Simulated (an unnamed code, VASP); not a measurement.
# Ce (fcc): VASP beside the unnamed code, part 2 of 2

Wanted: the spread between two codes on one cell, functional and k mesh. The cell is taken from a series of runs on this material, whose earlier steps may have relaxed, scaled, displaced or heated it; both programs get it as it stands.

VASP 6.6.1 and the unnamed code.

So far. Step 2 (unnamed code: single point, r2SCANh with an exact-exchange …): The run ends at a pressure of -0.90 GPa.

In doubt: the hybrid run may have settled on a false gap or state (step 2), so the values of those runs are not to be relied on; where a d or f shell is part filled, a hybrid can land on a higher state (step 2), so the values of those runs are not to be relied on; a part-filled 4f shell, where there is one, can sit in one of many states (step 2), so energies may not be the lowest and differences between runs may mislead; derivatives with an open 4f shell can jump between states (step 2), which bears on forces and vibrations.

## 3. VASP: single point, r2SCANh with an exact-exchange share of 0.1

Level of this step: r2SCANh, zero-moment start; plane waves and PAW (Ce) (VASP).

The same cell, functional, mesh and smearing now go to VASP, with its own data sets.

Lines of VASP's logs that name or quote its potential files are left out.

The run reads the wave functions of an earlier VASP run, which isn't shown here.

Input file INCAR:

```
SYSTEM = Ce
PREC = Accurate
ENCUT = 400
EDIFF = 1E-06
NELM = 100
ISMEAR = -1
SIGMA = 0.05
LREAL = .FALSE.
ALGO = Normal
LHFCALC = .TRUE.
AEXX = 0.1
METAGGA = R2SCAN
LASPH = .TRUE.
NBANDS = 12
ISPIN = 2
MAGMOM = 0
LMAXMIX = 6
PRECFOCK = Fast
LORBIT = 11
LWAVE = .FALSE.
LCHARG = .FALSE.
KPAR = 8
ISIF = 2
```

Input file POSCAR:

```
Ce
1.0
    0.0000000000      2.3295814441      2.3295814441
    2.3295814441      0.0000000000      2.3295814441
    2.3295814441      2.3295814441      0.0000000000
Ce
1
Direct
    0.0000000000      0.0000000000      0.0000000000
```

Input file KPOINTS:

```
Automatic mesh
0
Gamma
8 8 8
0 0 0
```

PAW data sets: Ce (PBE family, release 64).

Command:

```bash
mpirun -np 8 vasp_std
```

Numbers of over 12 decimals in the logs are rounded to 6 here.

Log:

```text
[banner, memory and clock lines left out]
running    8 mpi-ranks, on    1 nodes
 distrk:  each k-point on    1 cores,    8 groups
 distr:  one band on    1 cores,    1 groups

 POSCAR found type information on POSCAR Ce
 POSCAR found :  1 types and       1 ions
|                                                                             |
|           W    W    AA    RRRRR   N    N  II  N    N   GGGG   !!!           |
|           W    W   A  A   R    R  NN   N  II  NN   N  G    G  !!!           |
|           W    W  A    A  R    R  N N  N  II  N N  N  G       !!!           |
|           W WW W  AAAAAA  RRRRR   N  N N  II  N  N N  G  GGG   !            |
|           WW  WW  A    A  R   R   N   NN  II  N   NN  G    G                |
|           W    W  A    A  R    R  N    N  II  N    N   GGGG   !!!           |
|                                                                             |
|     For optimal performance we recommend to set                             |
|       NCORE = 2 up to number-of-cores-per-socket                            |
|     NCORE specifies how many cores store one orbital (NPAR=cpu/NCORE).      |
|     This setting can greatly improve the performance of VASP for DFT.       |
|     The default, NCORE=1 might be grossly inefficient on modern             |
|     multi-core architectures or massively parallel machines. Do your        |
|     Unfortunately you need to use the default for GW and RPA                |
|     calculations (for HF NCORE is supported but not extensively tested      |
|     yet).                                                                   |
|                                                                             |

|                                                                             |
|               ----> ADVICE to this user running VASP <----                  |
|                                                                             |
|     You enforced a specific xc type in the INCAR file but a different       |
|     [... a line on the potential file left out ...]
|     I HOPE YOU KNOW WHAT YOU ARE DOING!                                     |
|                                                                             |

 LDA part: xc-table for (None), standard interpolation
 found WAVECAR, reading the header
 POSCAR, INCAR and KPOINTS ok, starting setup
 FFT: planning ... GRIDC
 FFT: planning ... GRID_SOFT
 FFT: planning ... GRID
 reading WAVECAR
 the WAVECAR file was read successfully
 initial charge from wavefunction
 entering main loop
       N       E                     dE             d eps       ncg     rms          rms(c)
DAV:   1    -0.292578281263E+02   -0.29258E+02   -0.26623E+00  2336   0.149E+01    0.446E+00
DAV:   2    -0.290132962035E+02    0.24453E+00   -0.16617E+00  1964   0.114E+01    0.142E+00
DAV:   3    -0.290438764996E+02   -0.30580E-01   -0.31307E-02  1836   0.170E+00    0.494E-01
DAV:   4    -0.290446817775E+02   -0.80528E-03   -0.18774E-02  2184   0.124E+00    0.224E-01
DAV:   5    -0.290452977146E+02   -0.61594E-03   -0.16601E-03  2172   0.367E-01    0.102E-01
DAV:   6    -0.290455343229E+02   -0.23661E-03   -0.30215E-04  2548   0.104E-01    0.625E-02
DAV:   7    -0.290455963385E+02   -0.62016E-04   -0.89964E-05  2232   0.804E-02    0.389E-02
DAV:   8    -0.290456225791E+02   -0.26241E-04   -0.13258E-05  2648   0.261E-02    0.244E-02
DAV:   9    -0.290456330516E+02   -0.10473E-04   -0.33650E-06  2104   0.154E-02    0.158E-02
DAV:  10    -0.290456377661E+02   -0.47145E-05   -0.14477E-06  1928   0.106E-02    0.104E-02
DAV:  11    -0.290456399747E+02   -0.22085E-05   -0.48061E-07  1328   0.647E-03    0.687E-03
DAV:  12    -0.290456410147E+02   -0.10400E-05   -0.29440E-07  1476   0.469E-03    0.442E-03
DAV:  13    -0.290456415074E+02   -0.49270E-06   -0.13204E-07  1140   0.352E-03
   1 F= -.29045642E+02 E0= -.29042634E+02  d E =-.601565E-02  mag=    -0.0001
```

OUTCAR, selected parts (step 3):

```text
ion  position               nearest neighbor table
   1  0.000  0.000  0.000-

  LATTYP: Found a face centered cubic cell.
 ALAT       =     4.6591628882

 Subroutine GETGRP returns: Found 48 space group operations
 (whereof 48 operations were pure point group operations)

The static configuration has the point symmetry O_h .

 Found     29 irreducible k-points:

   k-points           NKPTS =     29   k-points in BZ     NKDIM =    512   number of bands    NBANDS=     12

   dimension x,y,z NGX =    24 NGY =   24 NGZ =   24
   dimension x,y,z NGXF=    48 NGYF=   48 NGZF=   48

   ENCUT  =  400.0 eV  29.40 Ry    5.42 a.u.   5.37  5.37  5.37*2*pi/ulx,y,z

   NELECT =      12.0000    total number of electrons

 k-points in reciprocal lattice and weights: Automatic mesh
   0.00000000  0.00000000  0.00000000       0.002
   0.12500000  0.00000000  0.00000000       0.016
   0.25000000  0.00000000  0.00000000       0.016
   0.37500000  0.00000000  0.00000000       0.016
   0.50000000  0.00000000  0.00000000       0.008
   0.12500000  0.12500000  0.00000000       0.012
   0.25000000  0.12500000  0.00000000       0.047
   0.37500000  0.12500000  0.00000000       0.047
   0.50000000  0.12500000  0.00000000       0.047
[...]
-0.37500000  0.50000000  0.12500000       0.023
  -0.25000000  0.50000000  0.25000000       0.012

  exchange ACFDT corr.  =         0.00000000  see jH, gK, PRB 81, 115126

 average (electrostatic) potential at core
       1 -77.5630

 E-fermi :  10.2440

 spin component 1
 k-point     1 :       0.0000    0.0000    0.0000
  band No.  band energies     occupation
    ...
      2      -7.4211      1.00000
      3      -7.4211      1.00000
      4      -7.4211      1.00000
      5       6.9470      1.00000
      6       9.5672      1.00000
      7      10.9603      0.00000
      8      10.9603      0.00000
      9      10.9603      0.00000
     10      12.1242      0.00000
     11      12.1242      0.00000
    ...

 k-point     2 :       0.1250    0.0000    0.0000
  band No.  band energies     occupation
    ...
      2      -8.0075      1.00000
      3      -7.4843      1.00000
      4      -7.4843      1.00000
      5       7.6792      1.00000
      6       9.3745      1.00000
      7      10.8520      0.00001
      8      10.9833      0.00000
      9      10.9833      0.00000
     10      11.6718      0.00000
     11      11.6718      0.00000
    ...

 k-point     3 :       0.2500    0.0000    0.0000
  band No.  band energies     occupation
    ...
      2      -9.2632      1.00000
      3      -7.6327      1.00000
      4      -7.6327      1.00000
      5       8.0828      1.00000
      6      10.1037      0.94303
      7      10.5810      0.00118
      8      11.0631      0.00000
      9      11.0631      0.00000
     10      11.4691      0.00000
     11      11.4691      0.00000
    ...

 k-point     4 :       0.3750    0.0000    0.0000
  band No.  band energies     occupation
    ...
      2     -10.3714      1.00000
      3      -7.7749      1.00000
      4      -7.7749      1.00000
      5       7.6730      1.00000
      6      10.0063      0.99146
      7      11.1160      0.00000
      8      11.2166      0.00000
      9      11.2166      0.00000
     10      11.4338      0.00000
     11      11.4338      0.00000
    ...

 k-point     5 :       0.5000    0.0000    0.0000
  band No.  band energies     occupation
    ...
      2     -10.8017      1.00000
      3      -7.8323      1.00000
      4      -7.8323      1.00000
      5       7.4980      1.00000
      6       9.8662      0.99948
      7      11.2441      0.00000
      8      11.2865      0.00000
      9      11.2865      0.00000
     10      11.7076      0.00000
     11      11.7219      0.00000
    ...

 k-point     6 :       0.1250    0.1250    0.0000
  band No.  band energies     occupation
    ...
      2      -7.9856      1.00000
      3      -7.6124      1.00000
      4      -7.6124      1.00000
      5       7.9556      1.00000
      6       9.1807      1.00000
      7      10.7352      0.00005
      8      11.0317      0.00000
      9      11.0317      0.00000
     10      11.7048      0.00000
     11      11.7048      0.00000
    ...

  Total       -0.2327332     -0.2327332     -0.2327332      0.0000000     -0.0000000      0.0000000
  in kB      -14.7470500    -14.7470500    -14.7470500      0.0000000     -0.0000000      0.0000000
  external PRESSURE =     -14.7470500 kB  Pullay stress =       0.0000000 kB

  energy-cutoff  :      400.00
  volume of cell :       25.29
      direct lattice vectors                 reciprocal lattice vectors
     0.000000000  2.329581444  2.329581444    -0.214630830  0.214630830  0.214630830
     2.329581444  0.000000000  2.329581444     0.214630830 -0.214630830  0.214630830
     2.329581444  2.329581444  0.000000000     0.214630830  0.214630830 -0.214630830

 POSITION                                       TOTAL-FORCE (eV/Angst)
 -----------------------------------------------------------------------------------
      0.00000      0.00000      0.00000         0.000000      0.000000     -0.000000
 -----------------------------------------------------------------------------------
    total drift:                                0.000000      0.000000      0.000000

  FREE ENERGIE OF THE ION-ELECTRON SYSTEM (eV)
  ---------------------------------------------------
  free  energy   TOTEN  =       -29.0456415074 eV

  energy  without entropy=      -29.0396258574  energy(sigma->0) =      -29.04263368

 total charge
# of ion       s       p       d       f       tot
--------------------------------------------------
    1        2.100   5.601   1.391   0.899   9.991

 magnetization (x)
# of ion       s       p       d       f       tot
--------------------------------------------------
    1       -0.000  -0.000  -0.000  -0.000  -0.000

[... 6 further parts left out ...]
```

This run allows spin, but its moments start at zero, where symmetry between the spins tends to hold them, although Ce can carry a moment. The k-mesh is coarse for a metal.

## 4. Differences

Known differences besides the potentials themselves: exact exchange at q = 0 is treated differently, which shows on coarse meshes; VASP keeps PBE cores, the unnamed code makes them for the functional; the cutoff is 500 eV in the unnamed code and 400 eV in VASP; VASP takes a coarser grid for exact exchange (PRECFOCK = Fast). Total energies have different zeros and are not compared.

Both answers:

```csv
quantity,unnamed code,VASP,difference
pressure (GPa),-0.90,-1.47,+0.58
```

## 5. Outcome

| Quantity | Value |
| --- | --- |
| difference in pressure (single point, r2SCANh with an exact-exchange share of 0.1) | 0.58 GPa |

The difference in pressure is 0.58 GPa (single point, r2SCANh with an exact-exchange share of 0.1), within the 1 GPa picked in this series as the mark of a large difference. Such differences can come from data sets, numerical settings and the points named under the comparisons, not from the functional's error against experiment.

[Lines on the potential files, build, host, timing and source positions are cut from VASP's logs without a mark.]

[Logs are printed without paths, hosts, clocks, repeated set-up lines and the standing remarks that a program may print on its own settings, such as how far it seeks lower states.]

[Hosts, paths, dates, database ids (printed as entryN), source tags and the programs' standing remarks are cut or masked in the printed files.]

[VASP runs that did not converge can be left out without a line of their own.]
